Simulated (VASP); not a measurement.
# Co3W (Pm-3m) in VASP: notebook

Co3W is run at these levels: PBEsol; tasks: single point.

All numbers are computed with VASP 6.6.1; they aren't measurements. Logs are shortened: lines on timing, memory, paths and dates and some standing lists are left out, and cuts for length are marked.

### Step 1. The cell of the first run

Symmetry: Pm-3m, No. 221, cubic system. The conventional cell has a = 3.614 Å, b = 3.614 Å, c = 3.614 Å, α = 90.00°, β = 90.00°, γ = 90.00°. Within 3.4 Å of Co (site symmetry 4/mmm) lie 8 Co at 2.56 Å and 4 W at 2.56 Å. Within 3.4 Å of W (site symmetry m-3m) lie 12 Co at 2.56 Å.

### Step 2. Single point, PBEsol, collinear spin, ferromagnetic start

INCAR reads:

```
SYSTEM = Co3W
PREC = Accurate ; ENCUT = 520
EDIFF = 1E-6 ; ISMEAR = 0
SIGMA = 0.1 ; LREAL = .False.
LASPH = .True. ; NELM = 150
ALGO = Normal ; ISIF = 2
LWAVE = .False. ; LCHARG = .False.
ISPIN = 2 ; MAGMOM = 3 3 3 0
LORBIT = 11 ; LMAXMIX = 4
GGA = PS ; NBANDS = 32
```

KPOINTS reads:

```
regular mesh
0
Gamma
  12 12 12
  0 0 0
```

POSCAR reads:

```
Co3W
1.0
    3.6138109290      0.0000000000      0.0000000000
    0.0000000000      3.6138109290      0.0000000000
    0.0000000000      0.0000000000      3.6138109290
Co W
3 1
Direct
    0.5000000000      0.5000000000      0.0000000000
    0.5000000000      0.0000000000      0.5000000000
    0.0000000000      0.5000000000      0.5000000000
    0.0000000000      0.0000000000      0.0000000000
```

Potentials or basis: VASP PAW PBE potentials, release 64 (Co, W_sv).

The run is started by

```
> cat potpaw_PBE.64/Co/POTCAR potpaw_PBE.64/W_sv/POTCAR > POTCAR
> mpirun -np 1 vasp_std > vasp.out
```

OUTCAR:

```text
SYSTEM = Co3W
   PREC = Accurate
   ENCUT = 520
   EDIFF = 1E-6
   ISMEAR = 0
   LREAL = .False.
   LASPH = .True.
   NELM = 150
   ISIF = 2
   ISPIN = 2
   LORBIT = 11
   GGA = PS

 ion  position               nearest neighbor table
   1  0.500  0.500  0.000-   2 2.56   3 2.56   4 2.56   2 2.56   3 2.56   2 2.56   4 2.56   2 2.56
                             3 2.56   4 2.56   3 2.56   4 2.56
   2  0.500  0.000  0.500-   1 2.56   3 2.56   4 2.56   1 2.56   4 2.56   1 2.56   3 2.56   1 2.56
                             3 2.56   4 2.56   4 2.56   3 2.56
   3  0.000  0.500  0.500-   1 2.56   2 2.56   4 2.56   1 2.56   4 2.56   2 2.56   4 2.56   4 2.56
                             1 2.56   2 2.56   1 2.56   2 2.56
   4  0.000  0.000  0.000-   1 2.56   2 2.56   3 2.56   2 2.56   3 2.56   1 2.56   3 2.56   3 2.56
                             1 2.56   2 2.56   2 2.56   1 2.56

  LATTYP: Found a simple cubic cell.
 ALAT       =     3.6138109290

  Lattice vectors:

 A1 = (   3.6138109290,   0.0000000000,   0.0000000000)
 A2 = (   0.0000000000,   3.6138109290,   0.0000000000)
 A3 = (   0.0000000000,   0.0000000000,   3.6138109290)

Analysis of symmetry for initial positions (statically):
=====================================================================
 Subroutine PRICEL returns:
 Original cell was already a primitive cell.

 Routine SETGRP: Setting up the symmetry group for a
 simple cubic supercell.

 Subroutine GETGRP returns: Found 48 space group operations
 (whereof 48 operations were pure point group operations)
 out of a pool of 48 trial point group operations.

The static configuration has the point symmetry O_h .

Analysis of symmetry for dynamics (positions and initial velocities):
=====================================================================
 Subroutine PRICEL returns:
 Original cell was already a primitive cell.

 Routine SETGRP: Setting up the symmetry group for a
 simple cubic supercell.

 Subroutine GETGRP returns: Found 48 space group operations
 (whereof 48 operations were pure point group operations)
 out of a pool of 48 trial point group operations.

The dynamic configuration has the point symmetry O_h .

Analysis of structural, dynamic, and magnetic symmetry:
=====================================================================
 Subroutine PRICEL returns:
 Original cell was already a primitive cell.

 Routine SETGRP: Setting up the symmetry group for a
 simple cubic supercell.

 Subroutine GETGRP returns: Found 48 space group operations
 (whereof 48 operations were pure point group operations)
[... 136 lines left out ...]
   LRPA    =     F    only Hartree local field effects (RPA)
 spin polarized calculation
 Gauss-broadening in eV      SIGMA  =   0.10
  energy-cutoff  :      520.00
  volume of cell :       47.20
 maximum number of plane-waves:      1328
 NGX is ok and might be reduce to    28
   NGX = 13   NGY = 13   NGZ = 13

 number of electron      41.0000031 magnetization      -0.1623282

 number of electron      41.0000032 magnetization       0.7292584

 Free energy of the ion-electron system (eV)
  ---------------------------------------------------
  ext. energy  EPLUGINS =         0.00000000
  ---------------------------------------------------
  free energy    TOTEN  =       -37.28631372 eV

  energy without entropy =      -37.27352078  energy(sigma->0) =      -37.27991725

 E-fermi :  10.7868     XC(G=0): -13.7945

 val. band max:       10.7762989849   @ k =   0.4167   0.2500   0.0833
 cond. band min:      10.7889042016   @ k =   0.1667   0.0833   0.0000
 fundamental gap:      0.0126052167
 Fermi energy:        10.7867825820

 spin component 1

 k-point     1 :       0.0000    0.0000    0.0000
  band No.  band energies     occupation
      1     -63.6618      1.00000
      2     -27.8162      1.00000
      3     -27.8162      1.00000
      4     -27.8162      1.00000
      5       1.5085      1.00000
      6       5.0834      1.00000
[... 829 lines left out ...]
     31      22.9022      0.00000
     32      23.0164      0.00000

 [... further k-points ...]

 spin component 2

 k-point     1 :       0.0000    0.0000    0.0000
  band No.  band energies     occupation
      1     -63.7158      1.00000
      2     -27.8882      1.00000
      3     -27.8882      1.00000
      4     -27.8882      1.00000
      5       1.4794      1.00000
      6       5.1332      1.00000
[... 829 lines left out ...]
     31      22.9399      0.00000
     32      23.0696      0.00000

 [... further k-points ...]

------------------------ aborting loop because EDIFF is reached ----------------------------------------

  FORCE on cell =-STRESS in cart. coord.  units (eV):
  Direction    XX          YY          ZZ          XY          YZ          ZX
  --------------------------------------------------------------------------------------
  -------------------------------------------------------------------------------------
  Total       -4.2709211     -4.2709211     -4.2709211      0.0000000      0.0000000     -0.0000000
  in kB     -144.9892650   -144.9892650   -144.9892650      0.0000000      0.0000000     -0.0000000
  external PRESSURE =    -144.9892650 kB  Pullay stress =       0.0000000 kB

 VOLUME and BASIS-vectors are now :
 -----------------------------------------------------------------------------
  energy-cutoff  :      520.00
  volume of cell :       47.20
      direct lattice vectors                 reciprocal lattice vectors
     3.613810929  0.000000000  0.000000000     0.276716192  0.000000000  0.000000000
     0.000000000  3.613810929  0.000000000     0.000000000  0.276716192  0.000000000
     0.000000000  0.000000000  3.613810929     0.000000000  0.000000000  0.276716192

 POSITION                                       TOTAL-FORCE (eV/Angst)
 -----------------------------------------------------------------------------------
      1.80691      1.80691      0.00000         0.000000      0.000000      0.000000
      1.80691      0.00000      1.80691         0.000000      0.000000      0.000000
      0.00000      1.80691      1.80691         0.000000      0.000000      0.000000
      0.00000      0.00000      0.00000         0.000000      0.000000      0.000000
 -----------------------------------------------------------------------------------
    total drift:                                0.000000      0.000000      0.000000

  FREE ENERGIE OF THE ION-ELECTRON SYSTEM (eV)
  ---------------------------------------------------
  free  energy   TOTEN  =       -37.2863137213 eV

  energy  without entropy=      -37.2735207836  energy(sigma->0) =      -37.27991725

 total charge

# of ion       s       p       d       tot
------------------------------------------
    1        0.497   0.565   7.344   8.407
    2        0.497   0.565   7.344   8.407
    3        0.497   0.565   7.344   8.407
    4        2.440   6.317   3.240  11.997
--------------------------------------------------
tot          3.932   8.014  25.273  37.218

 magnetization (x)

# of ion       s       p       d       tot
------------------------------------------
    1       -0.003  -0.012   0.314   0.300
    2       -0.003  -0.012   0.314   0.300
    3       -0.003  -0.012   0.314   0.300
    4       -0.004  -0.012  -0.113  -0.129
--------------------------------------------------
tot         -0.013  -0.047   0.830   0.770
```

stdout:

```text
POSCAR found type information on POSCAR CoW
 POSCAR found :  2 types and       4 ions
 scaLAPACK will be used
 -----------------------------------------------------------------------------
|                                                                             |
|                                                                             |
|     You enforced a specific xc type in the INCAR file but a different       |
|     I HOPE YOU KNOW WHAT YOU ARE DOING!                                     |
|                                                                             |
 -----------------------------------------------------------------------------

 LDA part: xc-table for (Slater+PW92), standard interpolation
 POSCAR, INCAR and KPOINTS ok, starting setup
 FFT: planning ... GRIDC
 FFT: planning ... GRID_SOFT
 FFT: planning ... GRID
 WAVECAR not read
 entering main loop
```

Run time: 3.3 min. Hardware: 1 thread of Oxide Virtual Turin-like, shared host; peak memory 0.28 GiB.

Results:

| Item | Value |
| --- | --- |
| Free energy | -37.2863 eV |
| Pressure | -14.5 GPa |
| Net moment | 0.73 μB per cell |
| Site moments | Co +0.30; W -0.13 μB |
| Valence electrons inside the program's atomic spheres | Co 8.41; W 12.00 |

Levels at points of the mesh, in eV from the Fermi level:
Spin up:
```tsv
k point	band 18	band 19	band 20	band 21	band 22	band 23	band 24	band 25
(0.00, 0.00, 0.00)	0.10	0.10	0.10	1.74	1.74	2.66	2.66	2.66
(0.50, 0.00, 0.00)	-1.16	-1.09	-0.39	-0.08	-0.08	0.10	0.92	1.17
(0.50, 0.50, 0.00)	-1.22	-1.22	-1.05	-0.88	0.53	0.53	1.04	1.50
(0.50, 0.50, 0.50)	-0.12	-0.12	-0.12	0.17	0.17	0.17	1.39	1.39
```
Spin down:
```tsv
k point	band 18	band 19	band 20	band 21	band 22	band 23
(0.00, 0.00, 0.00)	0.56	0.56	0.56	1.89	1.89	2.65
(0.50, 0.00, 0.00)	-0.84	-0.81	-0.14	0.11	0.11	0.56
(0.50, 0.50, 0.00)	-1.01	-1.01	-0.82	-0.45	0.70	0.70
(0.50, 0.50, 0.50)	0.13	0.13	0.13	0.29	0.29	0.29
```

Caveat: the cell stands under tension; the PAW data sets were made with another functional, which shifts forces and pressure a little; spin-orbit coupling is left out, which moves the levels of the heavy elements.

### Step 3. Single point, PBEsol, collinear spin, ferromagnetic start

This run uses another cell than the first one, of 12.48 Å³/atom.

INCAR reads:

```
SYSTEM = Co3W
  PREC = Accurate
  ENCUT = 520
  EDIFF = 1E-6
  ISMEAR = 0
  SIGMA = 0.1
  LREAL = .FALSE.
  LASPH = .TRUE.
  NELM = 150
  ALGO = Normal
  ISIF = 2
  LWAVE = .FALSE.
  LCHARG = .FALSE.
  ISPIN = 2
  MAGMOM = 3 3 3 0
  LORBIT = 11
  LMAXMIX = 4
  GGA = PS
  NBANDS = 32
```

KPOINTS reads:

```
Automatic mesh
0
G
  12 12 12
  0 0 0
```

POSCAR reads:

```
Co3W
1.0
    3.6820120792      0.0000000000      0.0000000000
    0.0000000000      3.6820120792      0.0000000000
    0.0000000000      0.0000000000      3.6820120792
Co W
3 1
Direct
    0.5000000000      0.5000000000      0.0000000000
    0.5000000000      0.0000000000      0.5000000000
    0.0000000000      0.5000000000      0.5000000000
    0.0000000000      0.0000000000      0.0000000000
```

Potentials or basis: VASP PAW PBE potentials, release 64 (Co, W_sv).

The run is started by

```
> cat potpaw_PBE.64/Co/POTCAR potpaw_PBE.64/W_sv/POTCAR > POTCAR
> mpirun -np 1 vasp_std > vasp.out
```

OUTCAR:

```text
SYSTEM = Co3W
   PREC = Accurate
   ENCUT = 520
   EDIFF = 1E-6
   ISMEAR = 0
   LREAL = .FALSE.
   LASPH = .TRUE.
   NELM = 150
   ISIF = 2
   ISPIN = 2
   LORBIT = 11
   GGA = PS

 ion  position               nearest neighbor table
   1  0.500  0.500  0.000-   2 2.60   3 2.60   4 2.60   2 2.60   3 2.60   2 2.60   4 2.60   2 2.60
                             3 2.60   4 2.60   3 2.60   4 2.60
   2  0.500  0.000  0.500-   1 2.60   3 2.60   4 2.60   1 2.60   4 2.60   1 2.60   3 2.60   1 2.60
                             3 2.60   4 2.60   4 2.60   3 2.60
   3  0.000  0.500  0.500-   1 2.60   2 2.60   4 2.60   1 2.60   4 2.60   2 2.60   4 2.60   4 2.60
                             1 2.60   2 2.60   1 2.60   2 2.60
   4  0.000  0.000  0.000-   1 2.60   2 2.60   3 2.60   2 2.60   3 2.60   1 2.60   3 2.60   3 2.60
                             1 2.60   2 2.60   2 2.60   1 2.60

  LATTYP: Found a simple cubic cell.
[... 1918 lines left out ...]
 -----------------------------------------------------------------------------------
      1.84101      1.84101      0.00000         0.000000      0.000000      0.000000
      1.84101      0.00000      1.84101         0.000000      0.000000      0.000000
      0.00000      1.84101      1.84101         0.000000      0.000000      0.000000
      0.00000      0.00000      0.00000         0.000000      0.000000      0.000000
 -----------------------------------------------------------------------------------
    total drift:                                0.000000      0.000000      0.000000

  FREE ENERGIE OF THE ION-ELECTRON SYSTEM (eV)
  ---------------------------------------------------
  free  energy   TOTEN  =       -36.9379091380 eV

  energy  without entropy=      -36.9272608886  energy(sigma->0) =      -36.93258501

 total charge

# of ion       s       p       d       tot
------------------------------------------
    1        0.472   0.515   7.303   8.290
    2        0.472   0.515   7.303   8.290
    3        0.472   0.515   7.303   8.290
    4        2.426   6.288   3.174  11.887
--------------------------------------------------
tot          3.843   7.831  25.084  36.758

 magnetization (x)

# of ion       s       p       d       tot
------------------------------------------
    1       -0.003  -0.014   0.379   0.362
    2       -0.003  -0.014   0.379   0.362
    3       -0.003  -0.014   0.379   0.362
    4       -0.006  -0.015  -0.153  -0.173
--------------------------------------------------
tot         -0.016  -0.057   0.985   0.912
```

Wall time 2.3 min (1 thread of Oxide Virtual Turin-like, shared host); peak memory 0.28 GiB.

What came out:

| Property | Result |
| --- | --- |
| Free energy | -36.9379 eV |
| Pressure | -25.9 GPa |
| Net moment | 0.85 μB per cell |
| Site moments | Co +0.36; W -0.17 μB |
| Valence electrons inside the program's atomic spheres | Co 8.29; W 11.89 |

Caveat: the cell stands under tension; the PAW data sets were made with another functional, which shifts forces and pressure a little; spin-orbit coupling is left out, which moves the levels of the heavy elements.

### Step 4. Single point, PBEsol, collinear spin, ferromagnetic start

This run uses another cell than the first one, of 13.39 Å³/atom.

INCAR reads:

```
SYSTEM = Co3W
ALGO = Normal
EDIFF = 1E-7
ENCUT = 520
GGA = PS
ISIF = 2
ISMEAR = 0
ISPIN = 2
LASPH = .True.
LCHARG = .False.
LMAXMIX = 4
LORBIT = 11
LREAL = .False.
LWAVE = .False.
MAGMOM = 3 3 3 0
NBANDS = 32
NELM = 150
PREC = Accurate
SIGMA = 0.1
```

KPOINTS reads:

```
k-points
0
Gamma
  12 12 12
  0 0 0
```

POSCAR reads:

```
Co3W
1.0
    3.7691924828      0.0000000000      0.0000000000
    0.0000000000      3.7691924828      0.0000000000
    0.0000000000      0.0000000000      3.7691924828
Co W
3 1
Direct
    0.5000000000      0.5000000000      0.0000000000
    0.5000000000      0.0000000000      0.5000000000
    0.0000000000      0.5000000000      0.5000000000
    0.0000000000      0.0000000000      0.0000000000
```

The run is started by

```
> cat potpaw_PBE.64/Co/POTCAR potpaw_PBE.64/W_sv/POTCAR > POTCAR
> mpirun -np 1 vasp_std > vasp.out
```

It took 2.7 min on 1 thread of Oxide Virtual Turin-like, shared host; peak memory 0.29 GiB.

It converged, with:

```
Free energy                                           : -36.2262 eV
Pressure                                              : -36.1 GPa
Net moment                                            : 0.92 μB per cell
Site moments                                          : Co +0.41; W -0.23 μB
Valence electrons inside the program's atomic spheres : Co 8.16; W 11.77
```

Levels at points of the mesh, in eV from the Fermi level:
Spin up:
```
           k point  band 17  band 18  band 19  band 20  band 21  band 22  band 23  band 24  band 25  band 26
(0.00, 0.00, 0.00)    -0.26    -0.08    -0.08    -0.08     1.39     1.39     2.43     2.43     2.43     2.55
(0.50, 0.00, 0.00)    -1.08    -1.05    -0.99    -0.41    -0.12    -0.12    -0.08     0.71     0.98     2.42
(0.50, 0.50, 0.00)    -1.29    -1.09    -1.09    -0.96    -0.87     0.39     0.39     0.91     1.12     1.12
(0.50, 0.50, 0.50)    -0.24    -0.24    -0.24    -0.17     0.11     0.11     0.11     1.05     1.05     1.05
```
Spin down:
| k point | band 17 | band 18 | band 19 | band 20 | band 21 | band 22 | band 23 | band 24 |
| --- | --- | --- | --- | --- | --- | --- | --- | --- |
| (0.00, 0.00, 0.00) | 0.18 | 0.54 | 0.54 | 0.54 | 1.57 | 1.57 | 2.38 | 2.38 |
| (0.50, 0.00, 0.00) | -0.64 | -0.64 | -0.62 | -0.09 | 0.11 | 0.11 | 0.55 | 0.86 |
| (0.50, 0.50, 0.00) | -0.90 | -0.79 | -0.79 | -0.64 | -0.29 | 0.60 | 0.60 | 0.74 |
| (0.50, 0.50, 0.50) | -0.19 | 0.04 | 0.04 | 0.04 | 0.31 | 0.31 | 0.31 | 1.38 |

Caveat: the cell stands under tension; the PAW data sets were made with another functional, which shifts forces and pressure a little; spin-orbit coupling is left out, which moves the levels of the heavy elements.

### Step 5. The runs side by side

```tsv
cell	gap on the mesh (eV)	pressure (GPa)	moment (μB)
a = 3.614 Å, 4 atoms	none	-14.5	0.73
a = 3.682 Å, 4 atoms	none	-25.9	0.85
a = 3.769 Å, 4 atoms	none	-36.1	0.92
```

Alike in all rows: task single point; level PBEsol; potentials or basis VASP PAW PBE potentials, release 64 (Co, W_sv); spin collinear, ferromagnetic start; k mesh 12 × 12 × 12; cutoff (eV) 520; smearing gaussian 0.1 eV.

Caveats: the cell stands under tension; the PAW data sets were made with another functional, which shifts forces and pressure a little; spin-orbit coupling is left out, which moves the levels of the heavy elements.

Absolute energies hang on the potentials; compare differences alone.

The gap in the log of VASP goes by the Fermi energy; the results here count the filled bands.